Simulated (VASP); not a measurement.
# Which magnetic order does Fe3PO7 (Grattarolaite) take?, part 2 of 4

Aim: compare collinear orders of Fe3PO7 (Grattarolaite). The start is a cell from a database of measured crystal structures.

VASP 6.6.1, plane waves and PAW; the level of theory is named at each step.

Still holding for the runs below: The magnetic state follows from one typed start and may not be the lowest.

So far: Set-up; Magnetic order, 11 atoms, start order ferro.

**2. Magnetic order, 11 atoms, start order ferro (continued)**

Level of this step: PBE, DFT+U (Fe d 4.5 eV), spin-polarised, from parallel moments; plane waves and PAW (Fe, P, O) (VASP).

Spin density in the ac plane of the conventional cell at fractional y = 0.000, with atoms of P and O within 0.2 Å of it.

Ten even steps from '_' (0.0 e/Å³) to '@' (2.1 e/Å³), each cell a mean:
```
____________________________________________
____________________________________________
____________________________________________
____________________________________________
____________________________________________
____________________________________________
____________________________________________
____________________________________________
____________________________________________
____________________________________________
____________________________________________
____________________________________________
____________________________________________
..________________________________________..
____________________________________________
__________________..==**::__________________
__________________::##@@==__________________
__________________..--==::__________________
```
Columns run along a (8.0 Å), rows up along c (6.9 Å), edges of the conventional cell, whose origin can differ from the input's. Atoms in or near the plane, at fractional coordinates: P at (0.00, 0.00), O at (0.00, 0.23).

Valence density in the ac plane of the conventional cell at fractional y = 0.000, with atoms of P and O within 0.2 Å of it. It is the smooth field of the valence electrons, not physical close to the nuclei.

Ten steps, logarithmic in the rise over the least value, from '0' (-0.1 e/Å³) to '9' (7.2 e/Å³), each cell a mean:
```
2566542234554322345664
4555532234665322345554
3444432235676422334443
2223322234565322223322
2222222223443322222222
2222222222222222222222
2223332222222222333222
2234443222222222344322
2234543222222223455432
2334543222222223455432
3334443222222222344333
5433332223333222333345
8743322223444322223468
9853222223444322222479
9753222233454322222468
7643222234675322222356
5543322235776322233445
0455432234665322334553
```
Columns run along a (8.0 Å), rows up along c (6.9 Å), edges of the conventional cell, whose origin can differ from the input's. Atoms in or near the plane, at fractional coordinates: P at (0.00, 0.00), O at (0.00, 0.23).

The largest moment at the end is 4.37 μB, and the moments of the cell sum to 15.00 μB.

**3. Magnetic order, 22 atoms, start order antiferro q=(1/2,1/2,1/2)**

This step: PBE, DFT+U (Fe d 4.5 eV), spin-polarised, from moments of both signs; plane waves and PAW (Fe, P, O) (VASP 6.6.1).

System of this step: Fe3PO7 (Grattarolaite). Symmetry: R3m, No. 160, trigonal system. The conventional cell has a = 8.006 Å, b = 8.006 Å, c = 6.863 Å, α = 90.00°, β = 90.00°, γ = 120.00°. Nearest to Fe lie 5 O at 1.89 to 2.19 Å. P has 4 O at 1.50 to 1.57 Å nearest. Nearest to O lie 1 P at 1.57 Å and 3 Fe at 2.19 Å. Nearest to O lie 3 Fe at 1.89 to 1.92 Å. Nearest to O lie 1 P at 1.50 Å and 1 Fe at 1.92 Å. Farther neighbours and most contacts between anions are not listed.

The input, INCAR:

```
SYSTEM = Fe3PO7
PREC = Normal
ENCUT = 480
EDIFF = 1E-06
NELM = 150
ISMEAR = -1
SIGMA = 0.05
LREAL = Auto
ALGO = Normal
GGA = PE
NBANDS = 97
ISPIN = 2
MAGMOM = 4 -4 4 -4 -4 4 0 0 0 0 0 0 0 0 0 0 0 0 0 0 0 0
LDAU = .TRUE.
LDAUTYPE = 2
LDAUL = 2 -1 -1
LDAUU = 4.5 0 0
LDAUJ = 0 0 0
LDAUPRINT = 1
LASPH = .TRUE.
LMAXMIX = 4
LORBIT = 11
LWAVE = .FALSE.
LCHARG = .TRUE.
KPAR = 4
AMIX = 0.2
BMIX = 1E-04
AMIX_MAG = 0.8
BMIX_MAG = 1E-04
```

The input, POSCAR:

```
Fe3PO7
1.0
    8.0060000000      4.6222662552      4.5753333334
    0.0000000000      4.6222662552      4.5753333334
    4.0030000000     -2.3111331275      4.5753333334
Fe P O
6 2 14
Direct
    0.9257500000      0.1485000000      0.5395000000
    0.4257500000      0.1485000000      0.5395000000
    0.9257500000      0.5395000000      0.1485000000
    0.4257500000      0.5395000000      0.1485000000
    0.5347500000      0.5395000000      0.5395000000
    0.0347500000      0.5395000000      0.5395000000
    0.0000000000      0.0000000000      0.0000000000
    0.5000000000      0.0000000000      0.0000000000
    0.8855500000      0.2289000000      0.2289000000
    0.3855500000      0.2289000000      0.2289000000
    0.6166000000      0.7668000000      0.3895000000
    0.1166000000      0.7668000000      0.3895000000
    0.6166000000      0.3895000000      0.7668000000
    0.1166000000      0.3895000000      0.7668000000
    0.9939000000      0.3895000000      0.3895000000
    0.4939000000      0.3895000000      0.3895000000
    0.9280000000      0.1440000000      0.8330000000
    0.4280000000      0.1440000000      0.8330000000
    0.9280000000      0.8330000000      0.1440000000
    0.4280000000      0.8330000000      0.1440000000
    0.2390000000      0.8330000000      0.8330000000
    0.7390000000      0.8330000000      0.8330000000
```

The input, KPOINTS:

```
Automatic mesh
0
Gamma
3 6 6
0 0 0
```

Potentials, in the order of the species: Fe, P and O (PBE family, release 64).

On the command line:

```
mpirun -np 4 vasp_std
```

Log:

```text
[banner, memory and clock lines left out]
running    4 mpi-ranks, on    1 nodes
 distrk:  each k-point on    1 cores,    4 groups
 distr:  one band on    1 cores,    1 groups

 POSCAR found type information on POSCAR FeP O
 POSCAR found :  3 types and      22 ions
 LDA part: xc-table for (Slater+PW92), standard interpolation
 POSCAR, INCAR and KPOINTS ok, starting setup
 FFT: planning ... GRIDC
 FFT: planning ... GRID_SOFT
 FFT: planning ... GRID
 WAVECAR not read
 entering main loop
       N       E                     dE             d eps       ncg     rms          rms(c)
DAV:   1     0.183909287305E+04    0.18391E+04   -0.59977E+04 13192   0.150E+03
DAV:   2     0.169883232828E+03   -0.16692E+04   -0.14907E+04 13970   0.433E+02
DAV:   3    -0.170519421873E+03   -0.34040E+03   -0.32413E+03 14925   0.223E+02
DAV:   4    -0.195615136665E+03   -0.25096E+02   -0.24794E+02 16408   0.685E+01
DAV:   5    -0.196819995457E+03   -0.12049E+01   -0.12022E+01 20088   0.140E+01    0.724E+01
DAV:   6    -0.157747880990E+03    0.39072E+02   -0.76877E+01 22344   0.728E+01    0.698E+01
DAV:   7    -0.152158908903E+03    0.55890E+01   -0.38989E+01 22904   0.658E+01    0.648E+01
DAV:   8    -0.156169374234E+03   -0.40105E+01   -0.19684E+01 19568   0.644E+01    0.406E+01
DAV:   9    -0.155867576293E+03    0.30180E+00   -0.38099E+01 18384   0.140E+02    0.606E+01
DAV:  10    -0.152615685156E+03    0.32519E+01   -0.23893E+01 16800   0.758E+01    0.795E+00
DAV:  11    -0.152808962468E+03   -0.19328E+00   -0.34112E+00 17808   0.112E+01    0.536E+00
DAV:  12    -0.152621854394E+03    0.18711E+00   -0.34163E-01 21464   0.811E+00    0.301E+00
DAV:  13    -0.152578949708E+03    0.42905E-01   -0.26497E-01 23064   0.516E+00    0.136E+00
DAV:  14    -0.152577715400E+03    0.12343E-02   -0.69976E-02 18752   0.141E+00    0.893E-01
DAV:  15    -0.152576592832E+03    0.11226E-02   -0.28875E-02 16496   0.339E+00    0.586E-01
DAV:  16    -0.152575564910E+03    0.10279E-02   -0.11483E-02 17736   0.182E+00    0.291E-01
DAV:  17    -0.152575864683E+03   -0.29977E-03   -0.21277E-03 15664   0.244E-01    0.155E-01
DAV:  18    -0.152575969660E+03   -0.10498E-03   -0.37715E-04 17680   0.105E-01    0.920E-02
DAV:  19    -0.152576048869E+03   -0.79208E-04   -0.17461E-04 15928   0.615E-02    0.565E-02
DAV:  20    -0.152576058079E+03   -0.92107E-05   -0.22661E-05 17600   0.310E-02    0.205E-02
DAV:  21    -0.152576055804E+03    0.22750E-05   -0.28732E-05 14952   0.687E-02    0.292E-02
DAV:  22    -0.152576059848E+03   -0.40441E-05   -0.15306E-05 18424   0.417E-02    0.850E-03
DAV:  23    -0.152576059505E+03    0.34305E-06   -0.21087E-06  9936   0.104E-02
   1 F= -.15257606E+03 E0= -.15257606E+03  d E =-.181618E-09  mag=    -0.0000
```

It took 8.2 min on 4 MPI ranks of Intel Xeon 6975P-C (Granite Rapids), shared host; peak memory 3.7 GiB.

OUTCAR, selected parts (step 3):

```text
  LATTYP: Found a trigonal (rhomboedric) cell.
 ALAT       =     6.5037697104
 COS(alpha) =     0.2423460954

The static configuration has the point symmetry C_3v.

 Found     34 irreducible k-points:

   k-points           NKPTS =     34   k-points in BZ     NKDIM =     34   number of bands    NBANDS=     97

   dimension x,y,z NGX =    56 NGY =   36 NGZ =   36
   dimension x,y,z NGXF=   112 NGYF=   72 NGZF=   72

   ENCUT  =  480.0 eV  35.28 Ry    5.94 a.u.  18.43 11.62 11.62*2*pi/ulx,y,z

   NELECT =     142.0000    total number of electrons

atom =   1  type =  1  l = 2

 onsite density matrix

spin component  1

  1.0014  0.0008 -0.0093 -0.0192  0.0010
  0.0008  1.0078  0.0007 -0.0233 -0.0199
 -0.0093  0.0007  0.9957 -0.0021  0.0070
 -0.0192 -0.0233 -0.0021  1.0344  0.0003
  0.0010 -0.0199  0.0070  0.0003  1.0037

spin component  2

  0.1540 -0.0258 -0.0409 -0.0390  0.0078
 -0.0258  0.1621  0.0143 -0.0478 -0.0593
 -0.0409  0.0143  0.1357 -0.0163  0.0127
 -0.0390 -0.0478 -0.0163  0.2097 -0.0203
  0.0078 -0.0593  0.0127 -0.0203  0.1589

 occupancies and eigenvectors

  o =  0.0717  v =  0.0000  0.0000  0.0000  0.0000  0.0000 -0.4280 -0.6294 -0.1491 -0.4249 -0.4668      0.0000  0.0000  0.0000  0.0000  0.0000  0.0000  0.0000  0.0000  0.0000  0.0000
  o =  0.0937  v =  0.0000  0.0000  0.0000  0.0000  0.0000  0.4881 -0.2594  0.7214  0.0874 -0.4078      0.0000  0.0000  0.0000  0.0000  0.0000  0.0000  0.0000  0.0000  0.0000  0.0000
  o =  0.1815  v =  0.0000  0.0000  0.0000  0.0000  0.0000 -0.5347 -0.0862  0.6433 -0.1351  0.5240      0.0000  0.0000  0.0000  0.0000  0.0000  0.0000  0.0000  0.0000  0.0000  0.0000
  o =  0.2267  v =  0.0000  0.0000  0.0000  0.0000  0.0000 -0.5289  0.4754  0.1638  0.3889 -0.5623      0.0000  0.0000  0.0000  0.0000  0.0000  0.0000  0.0000  0.0000  0.0000  0.0000
  o =  0.2467  v =  0.0000  0.0000  0.0000  0.0000  0.0000  0.1136  0.5506  0.1288 -0.8014 -0.1582      0.0000  0.0000  0.0000  0.0000  0.0000  0.0000  0.0000  0.0000  0.0000  0.0000
  o =  0.9792  v =  0.2108  0.6921 -0.1092  0.3579  0.5801  0.0000  0.0000  0.0000  0.0000  0.0000      0.0000  0.0000  0.0000  0.0000  0.0000  0.0000  0.0000  0.0000  0.0000  0.0000
  o =  0.9833  v =  0.6388 -0.0029  0.6699  0.2674 -0.2676  0.0000  0.0000  0.0000  0.0000  0.0000      0.0000  0.0000  0.0000  0.0000  0.0000  0.0000  0.0000  0.0000  0.0000  0.0000
  o =  1.0061  v =  0.5858 -0.1930 -0.7277  0.1867 -0.2348  0.0000  0.0000  0.0000  0.0000  0.0000      0.0000  0.0000  0.0000  0.0000  0.0000  0.0000  0.0000  0.0000  0.0000  0.0000
  o =  1.0191  v =  0.3416 -0.5051  0.0923 -0.3439  0.7081  0.0000  0.0000  0.0000  0.0000  0.0000      0.0000  0.0000  0.0000  0.0000  0.0000  0.0000  0.0000  0.0000  0.0000  0.0000
  o =  1.0554  v = -0.2960 -0.4781  0.0342  0.8045  0.1880  0.0000  0.0000  0.0000  0.0000  0.0000      0.0000  0.0000  0.0000  0.0000  0.0000  0.0000  0.0000  0.0000  0.0000  0.0000

atom =   2  type =  1  l = 2

 onsite density matrix

spin component  1

spin component  2

 occupancies and eigenvectors

  o =  0.0717  v = -0.4280 -0.6294 -0.1491 -0.4249 -0.4668  0.0000  0.0000  0.0000  0.0000  0.0000      0.0000  0.0000  0.0000  0.0000  0.0000  0.0000  0.0000  0.0000  0.0000  0.0000
  o =  0.0937  v =  0.4881 -0.2594  0.7214  0.0874 -0.4078  0.0000  0.0000  0.0000  0.0000  0.0000      0.0000  0.0000  0.0000  0.0000  0.0000  0.0000  0.0000  0.0000  0.0000  0.0000
  o =  0.1815  v = -0.5347 -0.0862  0.6433 -0.1351  0.5240  0.0000  0.0000  0.0000  0.0000  0.0000      0.0000  0.0000  0.0000  0.0000  0.0000  0.0000  0.0000  0.0000  0.0000  0.0000
  o =  0.2267  v = -0.5289  0.4754  0.1638  0.3889 -0.5623  0.0000  0.0000  0.0000  0.0000  0.0000      0.0000  0.0000  0.0000  0.0000  0.0000  0.0000  0.0000  0.0000  0.0000  0.0000
  o =  0.2467  v =  0.1136  0.5506  0.1288 -0.8014 -0.1582  0.0000  0.0000  0.0000  0.0000  0.0000      0.0000  0.0000  0.0000  0.0000  0.0000  0.0000  0.0000  0.0000  0.0000  0.0000
  o =  0.9792  v =  0.0000  0.0000  0.0000  0.0000  0.0000  0.2108  0.6921 -0.1092  0.3579  0.5801      0.0000  0.0000  0.0000  0.0000  0.0000  0.0000  0.0000  0.0000  0.0000  0.0000
  o =  0.9833  v =  0.0000  0.0000  0.0000  0.0000  0.0000  0.6388 -0.0029  0.6699  0.2674 -0.2676      0.0000  0.0000  0.0000  0.0000  0.0000  0.0000  0.0000  0.0000  0.0000  0.0000
  o =  1.0061  v =  0.0000  0.0000  0.0000  0.0000  0.0000  0.5858 -0.1930 -0.7277  0.1867 -0.2348      0.0000  0.0000  0.0000  0.0000  0.0000  0.0000  0.0000  0.0000  0.0000  0.0000
  o =  1.0191  v =  0.0000  0.0000  0.0000  0.0000  0.0000  0.3416 -0.5051  0.0923 -0.3439  0.7081      0.0000  0.0000  0.0000  0.0000  0.0000  0.0000  0.0000  0.0000  0.0000  0.0000
  o =  1.0554  v =  0.0000  0.0000  0.0000  0.0000  0.0000 -0.2960 -0.4781  0.0342  0.8045  0.1880      0.0000  0.0000  0.0000  0.0000  0.0000  0.0000  0.0000  0.0000  0.0000  0.0000

atom =   3  type =  1  l = 2

 onsite density matrix

spin component  1

  1.0040  0.0003  0.0014 -0.0192 -0.0005
  0.0003  1.0480 -0.0022 -0.0001 -0.0199
  0.0014 -0.0022  0.9957 -0.0005 -0.0115
 -0.0192 -0.0001 -0.0005  0.9943  0.0009
 -0.0005 -0.0199 -0.0115  0.0009  1.0011

spin component  2

  0.1644  0.0000 -0.0095 -0.0742  0.0018
  0.0000  0.2392 -0.0213 -0.0033 -0.0241
 -0.0095 -0.0213  0.1357  0.0042 -0.0417
 -0.0742 -0.0033  0.0042  0.1326 -0.0054
[...]
72       4.3702      0.00000
     73       4.4221      0.00000
     74       4.4275      0.00000
     75       4.5519      0.00000
     76       4.6063      0.00000
    ...

 k-point     3 :       0.3333    0.3333    0.0000
  band No.  band energies     occupation
    ...
     67       1.4519      1.00000
     68       1.4992      1.00000
     69       1.5634      1.00000
     70       1.6611      1.00000
     71       1.7735      1.00000
     72       4.3576      0.00000
     73       4.4280      0.00000
     74       4.5146      0.00000
     75       4.6018      0.00000
     76       4.6862      0.00000
    ...

 k-point     4 :       0.0000    0.1667    0.0000
  band No.  band energies     occupation
    ...
     67       1.4323      1.00000
     68       1.5216      1.00000
     69       1.6098      1.00000
     70       1.6799      1.00000
     71       1.8406      1.00000
     72       4.3581      0.00000
     73       4.4062      0.00000
     74       4.4655      0.00000
     75       4.6235      0.00000
     76       4.6394      0.00000
    ...

  Total       11.4259739     12.2297804      9.5985737     -0.6961168      0.5434645      0.9413303
  in kB       72.0807453     77.1515574     60.5525925     -4.3914521      3.4284452      5.9383810
  external PRESSURE =      69.9282984 kB  Pullay stress =       0.0000000 kB

  energy-cutoff  :      480.00
  volume of cell :      253.97
      direct lattice vectors                 reciprocal lattice vectors
     8.006000000  4.622266255  4.575333333     0.124906320  0.072114698 -0.072854437
     0.000000000  4.622266255  4.575333333    -0.124906320  0.072114698  0.145708874
     4.003000000 -2.311133128  4.575333333     0.000000000 -0.144229395  0.145708874

 POSITION                                       TOTAL-FORCE (eV/Angst)
 -----------------------------------------------------------------------------------
      9.57117      3.71861      7.38344        -0.213267     -0.216403      0.205677
      5.56817      1.40748      5.09578        -0.213267     -0.216403      0.205677
      8.00600      6.42957      7.38344        -0.294044     -0.076493      0.205677
      4.00300      4.11844      5.09578        -0.294044     -0.076493      0.205677
      6.44083      3.71861      7.38344        -0.064094     -0.037005      0.285254
      2.43783      1.40748      5.09578        -0.064094     -0.037005      0.285254
      0.00000      0.00000      0.00000        -0.032282     -0.018638      0.360311
      4.00300      2.31113      2.28767        -0.032282     -0.018638      0.360311
      8.00600      4.62227      6.14627         0.000183      0.000106      0.708073
      4.00300      2.31113      3.85861         0.000183      0.000106      0.708073
      6.49567      5.49426      8.11161         0.208544      0.158223     -0.215634
      2.49267      3.18312      5.82394         0.208544      0.158223     -0.215634
      8.00600      2.87829      8.11161         0.241297      0.101493     -0.215634
      4.00300      0.56715      5.82394         0.241297      0.101493     -0.215634
      9.51633      5.49426      8.11161         0.073985      0.042715     -0.089707
      5.51333      3.18312      5.82394         0.073985      0.042715     -0.089707
     10.76407      3.02990      8.71601        -1.287991      0.760418     -0.402972
      6.76107      0.71876      6.42834        -1.287991      0.760418     -0.402972
      8.00600      7.80701      8.71601         0.014546     -1.495642     -0.402972
      4.00300      5.49587      6.42834         0.014546     -1.495642     -0.402972
      5.24793      3.02990      8.71601         1.353122      0.781225     -0.438072
      9.25093      5.34103     11.00368         1.353122      0.781225     -0.438072
 -----------------------------------------------------------------------------------
    total drift:                               -0.019099     -0.011022     -0.034156

  FREE ENERGIE OF THE ION-ELECTRON SYSTEM (eV)
  ---------------------------------------------------
  free  energy   TOTEN  =      -152.5760595053 eV

  energy  without entropy=     -152.5760595051  energy(sigma->0) =     -152.57605951

 total charge
# of ion       s       p       d       tot
------------------------------------------
    1        0.392   0.564   5.836   6.792
    2        0.392   0.564   5.836   6.792
    3        0.392   0.564   5.836   6.792
    4        0.392   0.564   5.836   6.792
    5        0.394   0.567   5.824   6.785
    6        0.394   0.567   5.824   6.785
    7        0.917   1.566   0.000   2.483
    8        0.917   1.566   0.000   2.483
    9        1.568   3.606   0.000   5.173
   10        1.568   3.606   0.000   5.173
   11        1.565   3.494   0.000   5.059
   12        1.565   3.494   0.000   5.059
   13        1.565   3.494   0.000   5.059
   14        1.565   3.494   0.000   5.059
   15        1.561   3.509   0.000   5.070
   16        1.561   3.509   0.000   5.070
   17        1.567   3.646   0.000   5.213
   18        1.567   3.646   0.000   5.213
   19        1.567   3.646   0.000   5.213
   20        1.567   3.646   0.000   5.213
   21        1.567   3.646   0.000   5.213
   22        1.567   3.646   0.000   5.213
--------------------------------------------------
tot         26.111  56.602  34.992 117.704

 magnetization (x)
# of ion       s       p       d       tot
------------------------------------------
    1        0.021   0.050   4.216   4.287
    2       -0.021  -0.050  -4.216  -4.287
    3        0.021   0.050   4.216   4.287
    4       -0.021  -0.050  -4.216  -4.287
    5       -0.025  -0.057  -4.246  -4.327
    6        0.025   0.057   4.246   4.327
    7        0.003   0.006   0.000   0.009
    8       -0.003  -0.006   0.000  -0.009
    9        0.004   0.036   0.000   0.040
   10       -0.004  -0.036   0.000  -0.040
   11       -0.005  -0.095   0.000  -0.100
   12        0.005   0.095   0.000   0.100
   13       -0.005  -0.095   0.000  -0.100
   14        0.005   0.095   0.000   0.100
   15        0.016   0.318   0.000   0.333
   16       -0.016  -0.318   0.000  -0.333
   17        0.009   0.080   0.000   0.089
   18       -0.009  -0.080   0.000  -0.089
   19        0.009   0.080   0.000   0.089
   20       -0.009  -0.080   0.000  -0.089
   21       -0.009  -0.075   0.000  -0.084
   22        0.009   0.075   0.000   0.084
--------------------------------------------------
tot          0.000   0.000   0.000   0.000

[... 1 part as in an earlier step ...]

[... 6 further parts left out ...]
[key lines of the parts left out:]
E-fermi :   3.1290
```

Numbers from this step:

```yaml
electronic_cycles: 23
electrons: 142
free_energy_toten: -152.5761 eV
fermi_energy: 3.129 eV
gap_on_the_k_mesh: 2.239 eV
least_direct_gap_on_the_k_mesh: 2.239 eV
```

Spin moment in the PAW sphere by atom:

| atom | spin moment in the PAW sphere (μB) |
| --- | --- |
| Fe1 | 4.29 |
| Fe2 | -4.29 |
| Fe3 | 4.29 |
| Fe4 | -4.29 |
| Fe5 | -4.33 |
| Fe6 | 4.33 |
| P7 | 0.01 |
| P8 | -0.01 |
| O9 | 0.04 |
| O10 | -0.04 |
| O11 | -0.10 |
| O12 | 0.10 |
| O13 | -0.10 |
| O14 | 0.10 |
| O15 | 0.33 |
| O16 | -0.33 |
| O17 | 0.09 |
| O18 | -0.09 |
| O19 | 0.09 |
| O20 | -0.09 |
| O21 | -0.08 |
| O22 | 0.08 |

Force by atom:

| atom | x (eV/Å) | y (eV/Å) | z (eV/Å) | size |
| --- | --- | --- | --- | --- |
| Fe1 | -0.21 | -0.22 | 0.21 | 0.37 |
| Fe2 | -0.21 | -0.22 | 0.21 | 0.37 |
| Fe3 | -0.29 | -0.08 | 0.21 | 0.37 |
| Fe4 | -0.29 | -0.08 | 0.21 | 0.37 |
| Fe5 | -0.06 | -0.04 | 0.29 | 0.29 |
| Fe6 | -0.06 | -0.04 | 0.29 | 0.29 |
| P7 | -0.03 | -0.02 | 0.36 | 0.36 |
| P8 | -0.03 | -0.02 | 0.36 | 0.36 |
| O9 | 0.00 | 0.00 | 0.71 | 0.71 |
| O10 | 0.00 | 0.00 | 0.71 | 0.71 |
| O11 | 0.21 | 0.16 | -0.22 | 0.34 |
| O12 | 0.21 | 0.16 | -0.22 | 0.34 |
| O13 | 0.24 | 0.10 | -0.22 | 0.34 |
| O14 | 0.24 | 0.10 | -0.22 | 0.34 |
| O15 | 0.07 | 0.04 | -0.09 | 0.12 |
| O16 | 0.07 | 0.04 | -0.09 | 0.12 |
| O17 | -1.29 | 0.76 | -0.40 | 1.55 |
| O18 | -1.29 | 0.76 | -0.40 | 1.55 |
| O19 | 0.01 | -1.50 | -0.40 | 1.55 |
| O20 | 0.01 | -1.50 | -0.40 | 1.55 |
| O21 | 1.35 | 0.78 | -0.44 | 1.62 |
| O22 | 1.35 | 0.78 | -0.44 | 1.62 |

(Part 2 of 4 ends here.)

[Lines on the potential files, build, host, timing and source positions are cut from VASP's logs without a mark.]

[Logs are printed without paths, hosts, clocks, repeated set-up lines and the standing remarks that a program may print on its own settings, such as how far it seeks lower states.]

[Hosts, paths, dates, database ids (printed as entryN), source tags and the programs' standing remarks are cut or masked in the printed files.]

[Runs that stopped without an error message from VASP are left out.]

[In band tables of VASP the shares of atoms and orbitals are scaled to a sum of 1 inside the atoms' spheres.]
